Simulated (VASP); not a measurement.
## YB6: energy above the fitted minimum against volume, fitted and tested on a withheld row

System: YB6, 1 Y and 6 B in the cell, space group Pm-3m. From the study “A VASP study of YB6 (LDA): structure first, properties next”.

Method: Birch-Murnaghan fit, LDA; plane waves and PAW (VASP 6.6.1). Spin-orbit coupling is left out; it would split some degenerate bands. With an odd electron count and no spin the cell is a metal by construction. Modes at Γ alone can't show that the crystal is stable at other wave vectors. No search among competing phases was made, and a listed structure need not be the one stable at ambient conditions. All values are for a static lattice at zero temperature.

Computed values, one withheld:

| volume (Å³/atom) | energy above the fitted minimum (eV/atom) |
| --- | --- |
| 8.8763 | 0.02201 |
| 9.0651 | ? |
| 9.254 | 0.00231 |
| 9.4428 | 0.00000 |
| 9.6317 | 0.00214 |
| 9.8206 | 0.00834 |
| 10.009 | 0.01825 |

Fit the rows given and predict the energy above the fitted minimum at volume = 9.0651 Å³/atom.

**Law.** Energy against volume follows the Birch–Murnaghan form, which is a polynomial in the Eulerian strain: third order, a cubic in t = (V/9.4428)^(−2/3) − 1. In symbols, E = c0 + c1 t + c2 t² + c3 t³, with energy above the fitted minimum in eV/atom.

**Fit.** Least squares on 6 rows gives c0 = -1.4649e-6, c1 = 0.0017081, c2 = 12.5092 and c3 = -3.21651.

| volume (Å³/atom) | t | computed | fit | computed − fit |
| --- | --- | --- | --- | --- |
| 8.8763 | 0.042108 | 0.02201 | 0.022010 | 0.000000 |
| 9.254 | 0.013555 | 0.00231 | 0.002312 | -0.000002 |
| 9.4428 | 0 | 0.00000 | -0.000001 | 0.000001 |
| 9.6317 | -0.013118 | 0.00214 | 0.002136 | 0.000004 |
| 9.8206 | -0.025814 | 0.00834 | 0.008345 | -0.000005 |
| 10.009 | -0.038078 | 0.01825 | 0.018248 | 0.000002 |

The slope vanishes at t = -6.83e-5, so the minimum lies at V = 9.4428 × (1 + t)^(−3/2) = 9.444 Å³/atom. There B = V d²E/dV² = (4/9)(1 + t)² (d²E/dt²) / V = 189 GPa.

**Prediction.** At volume = 9.0651 Å³/atom, t = 0.027587, so the law predicts 0.009498 eV/atom. The computed value is 0.00949 eV/atom, 0.000008 below the prediction. The row lies between fitted rows, so this is an interpolation. The miss is 2.8 times the rms residual of the fit, 0.000003.

Measured cost of this study's runs, whether or not they are used above (VASP, LDA, YB6, 7 atoms, cutoff 420 eV), all on 4 MPI ranks of Intel Xeon 6975P-C (Granite Rapids), shared host:

| run | k-mesh | runs | wall time |
| --- | --- | --- | --- |
| cell relaxation | 6×6×6 | 2 | 7.4 to 23 s each |
| SCF | 6×6×6 | 8 | 5.8 to 7 s each |
| SCF and bands | 6×6×6 | 1 | 16 s |
| SCF and DOS | 8×8×8 | 1 | 13 s |
| DFPT phonons | 8×8×8 | 1 | 2.7 min |

[Hosts, paths, dates, database ids (printed as entryN), source tags and the programs' standing remarks are cut or masked in the printed files.]

[A measured line is paired with the nearest computed mode of its activity, which favours agreement.]

[In band tables of VASP the shares of atoms and orbitals are scaled to a sum of 1 inside the atoms' spheres.]
